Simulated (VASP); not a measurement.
Input of a VASP 6.6.1 run:

POSCAR

```
CaPd
1.0
    3.5056854800      0.0000000000      0.0000000000
    0.0000000000      3.5056854800      0.0000000000
    0.0000000000      0.0000000000      3.5056854800
Ca Pd
1 1
Direct
    0.0000000000      0.0000000000      0.0000000000
    0.5000000000      0.5000000000      0.5000000000
```

The input INCAR.step1:

```
SYSTEM = CaPd
ALGO = Normal
EDIFF = 1E-4
ENCUT = 520
GGA = PE
ISMEAR = 0
LASPH = .TRUE.
LCHARG = .FALSE.
LREAL = .FALSE.
LWAVE = .TRUE.
NBANDS = 17
NELM = 100
PREC = Accurate
SIGMA = 0.15
```

INCAR.step2

```
SYSTEM = CaPd
ALGO = Normal
EDIFF = 1E-6
ENCUT = 520
ISIF = 2
ISMEAR = 0
ISTART = 1
LASPH = .TRUE.
LCHARG = .FALSE.
LMIXTAU = .TRUE.
LREAL = .FALSE.
LWAVE = .FALSE.
METAGGA = R2SCAN
NBANDS = 17
NELM = 100
PREC = Accurate
SIGMA = 0.15
```

File KPOINTS:

```
k-points
0
G
  14 14 14
  0 0 0
```

Potentials or basis: VASP PAW PBE potentials, release 64 (Ca_sv, Pd).

Command:

```bash
$ cat potpaw_PBE.64/Ca_sv/POTCAR potpaw_PBE.64/Pd/POTCAR > POTCAR
$ cp INCAR.step1 INCAR
$ mpirun -np 1 vasp_std > vasp.out
$ cp INCAR.step2 INCAR
$ mpirun -np 1 vasp_std > vasp.out
```

Q: Predict the band gap on the k mesh.

A: None (metal or under the smearing width).

Q: Predict the pressure.

A: 0.2 GPa.

Caveat: the PAW data sets were made with another functional, which shifts forces and pressure a little.

The r2SCAN single point behind this (2 atoms in its input) took 3.1 min of wall time on one MPI rank of Intel Xeon Platinum 8559C (Emerald Rapids). The host was shared with other jobs.
